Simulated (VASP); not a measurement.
# Zn15GaS16 (a cell with a defect) in VASP: further runs

The runs below take Zn15GaS16 (a cell with a defect) through single point, with HSE06, PBE.

Everything below comes from runs of VASP 6.6.1. Logs are shortened: lines on timing, memory, paths and dates and some standing lists are left out, and cuts for length are marked.

### Step 1. The cell of the first run

The cell holds a defect, 32 atoms: a = 9.429 Å, b = 9.429 Å, c = 9.429 Å, α = 109.47°, β = 109.47°, γ = 109.47°.

### Step 2. Single point, HSE06

File POSCAR:

```
Zn15GaS16
1.0
   -5.4436607502      5.4436607502     -5.4436607502
    5.4436607502      5.4436607502      5.4436607502
    5.4436607502     -5.4436607502     -5.4436607502
Zn Ga S
15 1 16
Direct
   -0.0046873005     -0.0022716307     -0.0049230912
   -0.0047627647      0.2458367902      0.7466622928
    0.0012992757      0.5002400132      0.5034726285
    0.0016628122      0.7554183768      0.2495126218
    0.2496767146      0.0004149612      0.7494044128
    0.2497119882      0.2524653518      0.5041937200
    0.2496393696      0.7552192469      0.0008947668
    0.4978493306      0.0033878663      0.4973041231
    0.5045480398      0.2522601439      0.2494282631
    0.5040470183      0.5004540475      0.0010364720
    0.4981119500      0.7488037483      0.7524112287
    0.7498109719      0.0002340845      0.2492704370
    0.7467030972      0.2459228012     -0.0053885799
    0.7497347006      0.5002845509      0.7491481936
    0.7524702954      0.7488487069      0.4976647535
    0.2497664046      0.5004618706      0.2494097964
   -0.0013322798     -0.0007475226      0.7483378589
   -0.0004883304      0.2502707818      0.5003669144
    0.0033704032      0.5005372201      0.2492469503
   -0.0004248525      0.7514786250     -0.0007590401
    0.2498203026      0.0018002199      0.4995487929
    0.2498902579      0.2541880333      0.2494852162
    0.2496156813      0.5005337305      0.0030080683
    0.2495948566      0.7503604281      0.7502751406
    0.4998480115      0.0015407518      0.2491691439
    0.5006762084      0.2503903938     -0.0007871831
    0.4999327803      0.5005765380      0.7506000575
    0.4960389679      0.7469336135      0.4957479410
    0.7486936180     -0.0004689045     -0.0016397220
    0.7485503137      0.2493311226      0.7480837889
    0.7509274819      0.5005699827      0.4994085187
    0.7508060395      0.7504407537      0.2493259298
```

File INCAR.step1:

```
ALGO = Normal ; EDIFF = 1E-5
ENCUT = 400 ; GGA = PE
GGA_COMPAT = False ; ISIF = 2
ISMEAR = -1 ; LASPH = True
LCHARG = False ; LREAL = Auto
LWAVE = True ; NBANDS = 166
NELECT = 288.0 ; NELM = 120
PREC = Accurate ; SIGMA = 0.01
```

File INCAR.step2:

```
ALGO = Normal ; EDIFF = 1E-6
ENCUT = 400 ; GGA = PE
GGA_COMPAT = False ; HFSCREEN = 0.2079
ISIF = 2 ; ISMEAR = -1
ISTART = 1 ; LASPH = True
LCHARG = False ; LHFCALC = True
LREAL = Auto ; LWAVE = False
NBANDS = 166 ; NELECT = 288.0
NELM = 120 ; PREC = Accurate
PRECFOCK = Fast ; SIGMA = 0.01
```

File KPOINTS:

```
Automatic mesh
0
Gamma
  1 1 1
  0.25 0.25 0.25
```

Potentials or basis: VASP PAW PBE potentials, release 64 (Zn, Ga_d, S).

Run with:

```console
$ cat potpaw_PBE.64/Zn/POTCAR potpaw_PBE.64/Ga_d/POTCAR potpaw_PBE.64/S/POTCAR > POTCAR
$ cp INCAR.step1 INCAR
$ mpirun -np 1 vasp_std > vasp.out
$ cp INCAR.step2 INCAR
$ mpirun -np 1 vasp_std > vasp.out
```

OUTCAR:

```text
EDIFF = 1E-6
   ENCUT = 400
   GGA = PE
   HFSCREEN = 0.2079
   ISIF = 2
   ISMEAR = -1
   ISTART = 1
   LASPH = True
   LHFCALC = True
   LREAL = Auto
   NELECT = 288.0
   NELM = 120
   PREC = Accurate
   PRECFOCK = Fast

 ion  position               nearest neighbor table
   1  0.995  0.998  0.995-  29 2.34  17 2.34  20 2.35  22 2.41
   2  0.995  0.246  0.747-  17 2.34  30 2.34  18 2.35  23 2.41
   3  0.001  0.500  0.503-  18 2.34  24 2.34  31 2.35  19 2.40
   4  0.002  0.755  0.250-  21 2.34  20 2.34  32 2.35  19 2.41
   5  0.250  0.000  0.749-  26 2.36  17 2.36  24 2.36  21 2.36
   6  0.250  0.252  0.504-  18 2.34  27 2.34  21 2.35  22 2.41
[... 24 lines left out ...]
  31  0.751  0.501  0.499-   9 2.34  15 2.34   3 2.35  14 2.36
  32  0.751  0.750  0.249-  15 2.34  10 2.34   4 2.35  12 2.36

  LATTYP: Found a body centered cubic cell.
 ALAT       =    10.8873215004

  Lattice vectors:

 A1 = (  -5.4436607502,   5.4436607502,  -5.4436607502)
 A2 = (   5.4436607502,   5.4436607502,   5.4436607502)
 A3 = (   5.4436607502,  -5.4436607502,  -5.4436607502)

Analysis of symmetry for initial positions (statically):
=====================================================================
 Subroutine PRICEL returns:
 Original cell was already a primitive cell.

 Routine SETGRP: Setting up the symmetry group for a
 body centered cubic supercell.

 Subroutine GETGRP returns: Found  1 space group operations
 (whereof  1 operations were pure point group operations)
 out of a pool of 48 trial point group operations.

The static configuration has the point symmetry C_1 .

Analysis of symmetry for dynamics (positions and initial velocities):
=====================================================================
 Subroutine PRICEL returns:
 Original cell was already a primitive cell.

 Routine SETGRP: Setting up the symmetry group for a
 body centered cubic supercell.

 Subroutine GETGRP returns: Found  1 space group operations
 (whereof  1 operations were pure point group operations)
 out of a pool of 48 trial point group operations.

The dynamic configuration has the point symmetry C_1 .

 Subroutine INISYM returns: Found  1 space group operations
 (whereof  1 operations are pure point group operations),
 and found     1 'primitive' translations

[... 142 lines left out ...]
   NUPDOWN=      -1.0000    fix difference up-down
   EMIN   =  10.00;   EMAX   =-10.00  energy-range for DOS
   EFERMI =   0.00;   METHOD = LEGACY
   ISMEAR =    -1;   SIGMA  =   0.01  broadening in eV -4-tet -1-fermi 0-gaus
   EFERMI_NEDOS =   21; number of points for ismear=-14 and -15
   IALGO  =     38    algorithm
   IMIX   =      1    mixing-type and parameters
     AMIX     =   0.40;   BMIX     =  1.00
     AMIX_MAG =   1.60;   BMIX_MAG =  1.00
  volume/ion in A,a.u.               =      20.16       136.08
  Fermi-wavevector in a.u.,A,eV,Ry     =   1.251107  2.364250 21.296789  1.565270
  Thomas-Fermi vector in A             =   2.385070
   LORBIT       =      0    0 simple, 1 ext, 2 COOP (PROOUT), +10 PAW based schemes
   GGA     = PE    functional components
   LHFCALC =     T    Hartree Fock is set to
   PRECFOCK=fast      Normal, Fast or Accurate (Low or Medium for compatibility)
   ENCUT4O =  -1.0   cutoff for four orbital integrals eV
   NKREDX  =     1    reduce k-point grid by
   NKREDY  =     1    reduce k-point grid by
   NKREDZ  =     1    reduce k-point grid by
   AEXX    =    0.2500 exact exchange contribution
   HFSCREEN=    0.2079 screening length (either q_TF or 0.3 A-1)
   HFSCREENC=   0.2079 screening length for correlation (either q_TF or 0.3 A-1)
   ENCUTFOCK=  -1.0 apply spherical cutoff to Coloumb kernel
   IVDW    =     0    specifies the selected vdW correction
   LEPSILON=     F    determine dielectric tensor
   LRPA    =     F    only Hartree local field effects (RPA)
 non-spin polarized calculation
  energy-cutoff  :      400.00
  volume of cell :      645.26
 maximum number of plane-waves:     11800
 NGX is ok and might be reduce to    64
  NGX = 32; NGY = 32; NGZ = 32

 number of electron     287.9999975 magnetization

 Free energy of the ion-electron system (eV)
  ---------------------------------------------------
  ext. energy  EPLUGINS =         0.00000000
  ---------------------------------------------------
  free energy    TOTEN  =      -138.46100133 eV

  energy without entropy =     -138.46100133  energy(sigma->0) =     -138.46100133

 E-fermi :   1.1249     XC(G=0):  -7.8720

 val. band max:        0.8649568836   @ k =   0.2500   0.2500   0.2500
 cond. band min:       5.2748598411   @ k =   0.2500   0.2500   0.2500
 fundamental gap:      4.4099029575
 Fermi energy:         1.1248695892

 k-point     1 :       0.2500    0.2500    0.2500
  band No.  band energies     occupation
      1     -15.6343      2.00000
      2     -15.6341      2.00000
      3     -15.6340      2.00000
      4     -15.4914      2.00000
      5     -15.4913      2.00000
      6     -12.7802      2.00000
[... 148 lines left out ...]
    155       6.8211      0.00000
    156       6.8221      0.00000
 [bands above 156 left out]

------------------------ aborting loop because EDIFF is reached ----------------------------------------

  FORCE on cell =-STRESS in cart. coord.  units (eV):
  Direction    XX          YY          ZZ          XY          YZ          ZX
  --------------------------------------------------------------------------------------
  -------------------------------------------------------------------------------------
  Total      -11.2735434    -11.2714482    -11.2714596     -0.0335524      0.0272272      0.0257960
  in kB      -27.9922543    -27.9870520    -27.9870803     -0.0833108      0.0676053      0.0640516
  external PRESSURE =     -27.9887955 kB  Pullay stress =       0.0000000 kB

 VOLUME and BASIS-vectors are now :
 -----------------------------------------------------------------------------
  energy-cutoff  :      400.00
  volume of cell :      645.26
      direct lattice vectors                 reciprocal lattice vectors
    -5.443660750  5.443660750 -5.443660750     0.000000000  0.091849956 -0.091849956
     5.443660750  5.443660750  5.443660750     0.091849956  0.091849956  0.000000000
     5.443660750 -5.443660750 -5.443660750     0.091849956  0.000000000 -0.091849956

 POSITION                                       TOTAL-FORCE (eV/Angst)
 -----------------------------------------------------------------------------------
      5.43001      5.43258     -5.40371        -0.011924     -0.008986      0.019871
     -0.01491      2.69141     -8.14406        -0.012029     -0.013185      0.015183
      5.45680     -0.01052     -0.02467         0.017982     -0.012281     -0.020327
      5.46145      2.76303      2.74493         0.004845      0.005815      0.010738
      2.72261     -2.71809     -5.43640        -0.003474      0.000472      0.002268
      2.75965     -0.01098     -2.72967         0.007054     -0.007810     -0.010433
[... 24 lines left out ...]
      1.35575      4.09412     -4.08147        -0.000018     -0.001938      0.005592
      1.35526      6.81503     -1.35923         0.000201     -0.005997     -0.001296
 -----------------------------------------------------------------------------------
    total drift:                               -0.004530     -0.000171      0.001977

  FREE ENERGIE OF THE ION-ELECTRON SYSTEM (eV)
  ---------------------------------------------------
  free  energy   TOTEN  =      -138.4610013294 eV

  energy  without entropy=     -138.4610013294  energy(sigma->0) =     -138.46100133
```

OSZICAR.step1:

```text
N       E                     dE             d eps       ncg     rms          rms(c)
DAV:   1     0.267079327128E+04    0.26708E+04   -0.10712E+05   332   0.179E+03
DAV:   2     0.412991150365E+03   -0.22578E+04   -0.21878E+04   332   0.482E+02
DAV:   3    -0.717063664671E+02   -0.48470E+03   -0.46007E+03   362   0.188E+02
DAV:   4    -0.118233269673E+03   -0.46527E+02   -0.46024E+02   376   0.576E+01
DAV:   5    -0.120145886618E+03   -0.19126E+01   -0.19049E+01   400   0.119E+01    0.265E+01
DAV:   6    -0.113349531887E+03    0.67964E+01   -0.14132E+01   488   0.473E+01    0.200E+01
DAV:   7    -0.114160607462E+03   -0.81108E+00   -0.27485E+01   392   0.110E+01    0.890E+00
DAV:   8    -0.113689982667E+03    0.47062E+00   -0.28751E+00   424   0.108E+01    0.419E+00
DAV:   9    -0.113690833764E+03   -0.85110E-03   -0.54463E-01   416   0.636E+00    0.108E+00
DAV:  10    -0.113691213466E+03   -0.37970E-03   -0.69213E-02   376   0.302E+00    0.657E-01
DAV:  11    -0.113692813070E+03   -0.15996E-02   -0.16174E-02   408   0.464E-01    0.664E-01
DAV:  12    -0.113692913011E+03   -0.99941E-04   -0.62455E-04   416   0.100E-01    0.622E-01
DAV:  13    -0.113695400849E+03   -0.24878E-02   -0.86874E-03   400   0.114E+00    0.412E-01
DAV:  14    -0.113694897725E+03    0.50312E-03   -0.25299E-03   392   0.506E-01    0.305E-01
DAV:  15    -0.113694527147E+03    0.37058E-03   -0.94465E-04   424   0.205E-01    0.152E-01
DAV:  16    -0.113694442552E+03    0.84596E-04   -0.50196E-04   424   0.930E-02    0.536E-02
DAV:  17    -0.113694445016E+03   -0.24643E-05   -0.60841E-05   328   0.895E-02
   1 F= -.11369445E+03 E0= -.11369445E+03  d E =-.205335E-11
```

It took 60 min on 1 thread of Intel Xeon 8259CL, shared host; peak memory 0.75 GiB.

Results:

| Quantity | Value |
| --- | --- |
| Free energy | -138.4610 eV |
| Largest force | 0.200 eV/Å |

Forces in eV/Å, atoms in the order of the input:
```
Zn  -0.012 -0.009  0.020
Zn  -0.012 -0.013  0.015
Zn   0.018 -0.012 -0.020
Zn   0.005  0.006  0.011
Zn  -0.003  0.000  0.002
Zn   0.007 -0.008 -0.010
Zn   0.011  0.005  0.007
Zn   0.010  0.007  0.005
Zn  -0.009  0.012 -0.005
Zn  -0.013  0.013 -0.018
Zn   0.011 -0.010 -0.006
Zn   0.004  0.002  0.007
Zn  -0.013 -0.008  0.008
Zn   0.007  0.001  0.001
Zn  -0.016  0.010 -0.013
Ga   0.001  0.001  0.000
S    0.008  0.004  0.001
S    0.002  0.007 -0.001
S   -0.117  0.116 -0.112
S   -0.001  0.000 -0.006
S   -0.003 -0.003  0.000
S    0.118  0.114  0.114
S    0.115 -0.112 -0.116
S   -0.007  0.005  0.001
S    0.000 -0.005  0.000
S    0.008 -0.001  0.000
S   -0.004  0.000  0.005
S   -0.115 -0.116  0.116
S    0.000  0.002 -0.003
S    0.000  0.000 -0.006
S    0.000 -0.002  0.006
S    0.000 -0.006 -0.001
```

Caveat: the k points lie up to 0.82 Å⁻¹ apart, too coarse for converged energies, forces and pressures; the cell carries a net charge on a neutralising background, which shifts energy and pressure; the cell is charged against a uniform background, so pressure and absolute levels hang on convention; the PAW data sets were made with another functional, which shifts forces and pressure a little.

(Part 1 of 2 ends here.)
